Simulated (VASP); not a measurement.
# BePd (Pm-3m) in VASP: further runs

The runs below take BePd through single point, with PBE.

All numbers are computed with VASP 6.6.1; they aren't measurements. Logs are shortened: lines on timing, memory, paths and dates and some standing lists are left out, and cuts for length are marked.

## (1) The crystal as given

The structure is cubic, space group Pm-3m (No. 221). Conventional cell: a = 2.829 Å, b = 2.829 Å, c = 2.829 Å, α = 90.00°, β = 90.00°, γ = 90.00°. Be (site symmetry m-3m) is surrounded by 8 Pd at 2.45 Å. Pd (site symmetry m-3m) is surrounded by 8 Be at 2.45 Å.

## (2) Single point, PBE

INCAR

```
PREC = Accurate
ENCUT = 520
EDIFF = 1E-6
ISMEAR = 0
SIGMA = 0.1
LREAL = False
LASPH = True
NELM = 60
ALGO = Normal
ISIF = 2
LWAVE = False
LCHARG = True
GGA = PE
LELF = True
LVHAR = True
NBANDS = 13
```

KPOINTS

```
Automatic mesh
0
Gamma
  14 14 14
```

POSCAR

```
BePd
1.0
    2.8287553152      0.0000000000      0.0000000000
    0.0000000000      2.8287553152      0.0000000000
    0.0000000000      0.0000000000      2.8287553152
Be Pd
1 1
Direct
    0.0000000000      0.0000000000      0.0000000000
    0.5000000000      0.5000000000      0.5000000000
```

Potentials or basis: VASP PAW PBE potentials, release 64 (Be, Pd).

Started as:

```console
$ cat potpaw_PBE.64/Be/POTCAR potpaw_PBE.64/Pd/POTCAR > POTCAR
$ mpirun -np 1 vasp_std > vasp.out
```

OUTCAR:

```text
PREC = Accurate
   ENCUT = 520
   EDIFF = 1E-6
   ISMEAR = 0
   LREAL = False
   LASPH = True
   NELM = 60
   ISIF = 2
   GGA = PE

 ion  position               nearest neighbor table
   1  0.000  0.000  0.000-   2 2.45   2 2.45   2 2.45   2 2.45   2 2.45   2 2.45   2 2.45   2 2.45

   2  0.500  0.500  0.500-   1 2.45   1 2.45   1 2.45   1 2.45   1 2.45   1 2.45   1 2.45   1 2.45

  LATTYP: Found a simple cubic cell.
 ALAT       =     2.8287553152

  Lattice vectors:

 A1 = (   2.8287553152,   0.0000000000,   0.0000000000)
 A2 = (   0.0000000000,   2.8287553152,   0.0000000000)
 A3 = (   0.0000000000,   0.0000000000,   2.8287553152)

Analysis of symmetry for initial positions (statically):
=====================================================================
 Subroutine PRICEL returns:
 Original cell was already a primitive cell.

 Routine SETGRP: Setting up the symmetry group for a
 simple cubic supercell.

 Subroutine GETGRP returns: Found 48 space group operations
 (whereof 48 operations were pure point group operations)
 out of a pool of 48 trial point group operations.

The static configuration has the point symmetry O_h .

Analysis of symmetry for dynamics (positions and initial velocities):
=====================================================================
 Subroutine PRICEL returns:
 Original cell was already a primitive cell.

 Routine SETGRP: Setting up the symmetry group for a
 simple cubic supercell.

 Subroutine GETGRP returns: Found 48 space group operations
 (whereof 48 operations were pure point group operations)
 out of a pool of 48 trial point group operations.

The dynamic configuration has the point symmetry O_h .

 Subroutine INISYM returns: Found 48 space group operations
 (whereof 48 operations are pure point group operations),
 and found     1 'primitive' translations

----------------------------------------------------------------------------------------

                                     Primitive cell

  volume of cell :      22.6353

  direct lattice vectors                    reciprocal lattice vectors
     2.828755315  0.000000000  0.000000000     0.353512372  0.000000000  0.000000000
     0.000000000  2.828755315  0.000000000     0.000000000  0.353512372  0.000000000
     0.000000000  0.000000000  2.828755315     0.000000000  0.000000000  0.353512372

  length of vectors
     2.828755315  2.828755315  2.828755315     0.353512372  0.353512372  0.353512372

  position of ions in fractional coordinates (direct lattice)
     0.000000000  0.000000000  0.000000000
     0.500000000  0.500000000  0.500000000

  ion indices of the primitive-cell ions
   primitive index   ion index
                 1           1
                 2           2

----------------------------------------------------------------------------------------

 KPOINTS: Automatic mesh

Automatic generation of k-mesh.
 Grid dimensions read from file:
 generate k-points for:   14   14   14

 Generating k-lattice:

  Cartesian coordinates                     Fractional coordinates (reciprocal lattice)
     0.025250884  0.000000000  0.000000000     0.071428571  0.000000000  0.000000000
     0.000000000  0.025250884  0.000000000     0.000000000  0.071428571  0.000000000
     0.000000000  0.000000000  0.025250884     0.000000000  0.000000000  0.071428571

  Length of vectors
     0.025250884  0.025250884  0.025250884

  Shift w.r.t. Gamma in fractional coordinates (k-lattice)
     0.000000000  0.000000000  0.000000000

 Subroutine IBZKPT returns following result:
 ===========================================

 Found    120 irreducible k-points:

 Following reciprocal coordinates:
            Coordinates               Weight
  0.000000  0.000000  0.000000      1.000000
  0.071429  0.000000  0.000000      6.000000
  0.142857  0.000000  0.000000      6.000000
  0.214286  0.000000  0.000000      6.000000
  0.285714  0.000000  0.000000      6.000000
  0.357143  0.000000  0.000000      6.000000
[... 16 lines left out ...]
  0.285714  0.214286  0.000000     24.000000
  0.357143  0.214286  0.000000     24.000000
 [... further k-points ...]
   k-points           NKPTS =    120   k-points in BZ     NKDIM =    120   number of bands    NBANDS=     13
   number of dos      NEDOS =    301   number of ions     NIONS =      2
   total plane-waves  NPLWV =  13824
   dimension x,y,z NGX =    24 NGY =   24 NGZ =   24
   dimension x,y,z NGXF=    48 NGYF=   48 NGZF=   48
   ions per type =               1   1
   NGX,Y,Z   is equivalent  to a cutoff of  14.10, 14.10, 14.10 a.u.
   NGXF,Y,Z  is equivalent  to a cutoff of  28.21, 28.21, 28.21 a.u.
 SYSTEM =  unknown system
   PREC   = accura    normal or accurate (medium, high low for compatibility)
   ISTART =      0    job   : 0-new  1-cont  2-samecut
   ICHARG =      2    charge: 1-file 2-atom 10-const
   ISPIN  =      1    spin polarized calculation?
   LNONCOLLINEAR =      F non collinear calculations
   LSORBIT =      F    spin-orbit coupling
   LASPH  =      T    aspherical Exc in radial PAW
   ENCUT  =  520.0 eV  38.22 Ry    6.18 a.u.   5.26  5.26  5.26*2*pi/ulx,y,z
   NELM   =     60;   NELMIN=  2; NELMDL= -5     # of ELM steps
   EDIFF  = 0.1E-05   stopping-criterion for ELM
   LREAL  =      F    real-space projection
   EDIFFG = 0.1E-04   stopping-criterion for IOM
   NSW    =      0    number of steps for IOM
   IBRION =     -1    ionic relax: 0-MD 1-quasi-New 2-CG
   NFREE  =      0    steps in history (QN), initial steepest desc. (CG)
   ISIF   =      2    stress and relaxation
   ISYM   =      2    0-nonsym 1-usesym 2-fastsym
   POTIM  = 0.5000    time-step for ionic-motion
   TEBEG  =    0.0;   TEEND  =   0.0 temperature during run
   PSTRESS=    0.0 pullay stress
   NELECT =      12.0000    total number of electrons
   NUPDOWN=      -1.0000    fix difference up-down
   EMIN   =  10.00;   EMAX   =-10.00  energy-range for DOS
   EFERMI =   0.00;   METHOD = LEGACY
   ISMEAR =     0;   SIGMA  =   0.10  broadening in eV -4-tet -1-fermi 0-gaus
   EFERMI_NEDOS =   21; number of points for ismear=-14 and -15
   IALGO  =     38    algorithm
   IMIX   =      4    mixing-type and parameters
     AMIX     =   0.40;   BMIX     =  1.00
     AMIX_MAG =   1.60;   BMIX_MAG =  1.00
  volume/ion in A,a.u.               =      11.32        76.38
  Fermi-wavevector in a.u.,A,eV,Ry     =   1.324971  2.503833 23.885700  1.755549
  Thomas-Fermi vector in A             =   2.454467
   LORBIT       =      0    0 simple, 1 ext, 2 COOP (PROOUT), +10 PAW based schemes
   GGA     = PE    functional components
   LHFCALC =     F    Hartree Fock is set to
   AEXX    =    0.0000 exact exchange contribution
   IVDW    =     0    specifies the selected vdW correction
   LEPSILON=     F    determine dielectric tensor
   LRPA    =     F    only Hartree local field effects (RPA)
 non-spin polarized calculation
 Gauss-broadening in eV      SIGMA  =   0.10
  energy-cutoff  :      520.00
  volume of cell :       22.64
 maximum number of plane-waves:       624
 NGX is ok and might be reduce to    24
   NGX = 11   NGY = 11   NGZ = 11

 number of electron      11.9999999 magnetization

 Free energy of the ion-electron system (eV)
  ---------------------------------------------------
  ext. energy  EPLUGINS =         0.00000000
  ---------------------------------------------------
  free energy    TOTEN  =       -10.14492552 eV

  energy without entropy =      -10.14027047  energy(sigma->0) =      -10.14259799

 E-fermi :   9.6497     XC(G=0): -12.3037

 val. band max:        9.6223760867   @ k =   0.4286   0.3571   0.0000
 cond. band min:       9.6607631788   @ k =   0.5000   0.1429   0.1429
 fundamental gap:      0.0383870921
 Fermi energy:         9.6496701570

 k-point     1 :       0.0000    0.0000    0.0000
  band No.  band energies     occupation
      1       0.1256      2.00000
      2       4.1987      2.00000
      3       4.1987      2.00000
      4       7.3541      2.00000
      5       7.3541      2.00000
      6       7.3541      2.00000
      7      14.9994      0.00000
      8      14.9994      0.00000
      9      14.9994      0.00000
     10      23.7835      0.00000
     11      23.7835      0.00000
     12      26.1636      0.00000
     13      33.0760      0.00000

 k-point     2 :       0.0714    0.0000    0.0000
  band No.  band energies     occupation
      1       0.2228      2.00000
      2       4.2206      2.00000
      3       4.2482      2.00000
      4       7.2593      2.00000
      5       7.2593      2.00000
      6       7.3608      2.00000
      7      14.6159      0.00000
      8      15.1826      0.00000
      9      15.1826      0.00000
     10      23.6277      0.00000
     11      24.1484      0.00000
     12      26.2385      0.00000
     13      32.8108      0.00000

 k-point     3 :       0.1429    0.0000    0.0000
  band No.  band energies     occupation
      1       0.5055      2.00000
      2       4.2827      2.00000
      3       4.3880      2.00000
      4       7.0097      2.00000
      5       7.0097      2.00000
      6       7.3796      2.00000
      7      13.6763      0.00000
      8      15.6969      0.00000
      9      15.6969      0.00000
     10      23.2051      0.00000
     11      24.7808      0.00000
     12      26.6644      0.00000
     13      31.3174      0.00000

 k-point     4 :       0.2143    0.0000    0.0000
  band No.  band energies     occupation
      1       0.9469      2.00000
      2       4.3744      2.00000
      3       4.5908      2.00000
      4       6.6833      2.00000
      5       6.6833      2.00000
      6       7.4069      2.00000
      7      12.5263      0.00000
      8      16.4629      0.00000
      9      16.4629      0.00000
     10      22.6266      0.00000
     11      25.0173      0.00000
     12      27.4919      0.00000
     13      29.4604      0.00000

 k-point     5 :       0.2857    0.0000    0.0000
  band No.  band energies     occupation
      1       1.4998      2.00000
      2       4.4791      2.00000
      3       4.8064      2.00000
      4       6.3573      2.00000
      5       6.3573      2.00000
      6       7.4375      2.00000
      7      11.4026      0.00000
      8      17.3933      0.00000
      9      17.3933      0.00000
     10      22.0226      0.00000
     11      25.0212      0.00000
     12      27.6591      0.00000
     13      27.6854      0.00000
[... 257 lines left out ...]
 k-point    22 :       0.2143    0.2143    0.0000
  band No.  band energies     occupation
      1       1.7362      2.00000
      2       4.5667      2.00000
      3       4.9705      2.00000
      4       6.0769      2.00000
      5       6.6746      2.00000
      6       6.9586      2.00000
      7      12.5936      0.00000
      8      14.8986      0.00000
      9      17.4746      0.00000
     10      22.5546      0.00000
     11      25.5201      0.00000
     12      27.4045      0.00000
     13      28.6399      0.00000

 k-point    23 :       0.2857    0.2143    0.0000
  band No.  band energies     occupation
      1       2.2509      2.00000
      2       4.5590      2.00000
      3       5.1796      2.00000
      4       5.9917      2.00000
      5       6.4742      2.00000
      6       6.9355      2.00000
      7      11.7531      0.00000
      8      15.2582      0.00000
      9      18.0635      0.00000
     10      21.6021      0.00000
     11      25.0415      0.00000
     12      27.5724      0.00000
     13      27.9738      0.00000

 k-point    24 :       0.3571    0.2143    0.0000
  band No.  band energies     occupation
      1       2.7957      2.00000
      2       4.4211      2.00000
      3       5.2221      2.00000
      4       6.2523      2.00000
      5       6.2899      2.00000
      6       6.9746      2.00000
      7      10.7562      0.00000
      8      15.9437      0.00000
      9      18.6222      0.00000
     10      20.5617      0.00000
     11      24.5438      0.00000
     12      27.0685      0.00000
     13      27.2529      0.00000

 [... further k-points ...]

------------------------ aborting loop because EDIFF is reached ----------------------------------------

  FORCE on cell =-STRESS in cart. coord.  units (eV):
  Direction    XX          YY          ZZ          XY          YZ          ZX
  --------------------------------------------------------------------------------------
  -------------------------------------------------------------------------------------
  Total       -0.0065576     -0.0065576     -0.0065576     -0.0000000     -0.0000000      0.0000000
  in kB       -0.4641587     -0.4641587     -0.4641587     -0.0000000     -0.0000000      0.0000000
  external PRESSURE =      -0.4641587 kB  Pullay stress =       0.0000000 kB

 VOLUME and BASIS-vectors are now :
 -----------------------------------------------------------------------------
  energy-cutoff  :      520.00
  volume of cell :       22.64
      direct lattice vectors                 reciprocal lattice vectors
     2.828755315  0.000000000  0.000000000     0.353512372  0.000000000  0.000000000
     0.000000000  2.828755315  0.000000000     0.000000000  0.353512372  0.000000000
     0.000000000  0.000000000  2.828755315     0.000000000  0.000000000  0.353512372

 POSITION                                       TOTAL-FORCE (eV/Angst)
 -----------------------------------------------------------------------------------
      0.00000      0.00000      0.00000         0.000000      0.000000      0.000000
      1.41438      1.41438      1.41438         0.000000      0.000000      0.000000
 -----------------------------------------------------------------------------------
    total drift:                                0.000000     -0.000000     -0.000000

  FREE ENERGIE OF THE ION-ELECTRON SYSTEM (eV)
  ---------------------------------------------------
  free  energy   TOTEN  =       -10.1449255198 eV

  energy  without entropy=      -10.1402704691  energy(sigma->0) =      -10.14259799
```

Run time: 9.1 s. Hardware: 1 thread of Intel Xeon 6975P-C (Granite Rapids), shared host; peak memory 0.16 GiB.

Results:

```yaml
Free_energy: -10.1449 eV
Pressure: 0.0 GPa
Band_gap_on_the_k_mesh: none (metal or under the smearing width)
```

(Part 1 of 2 ends here.)
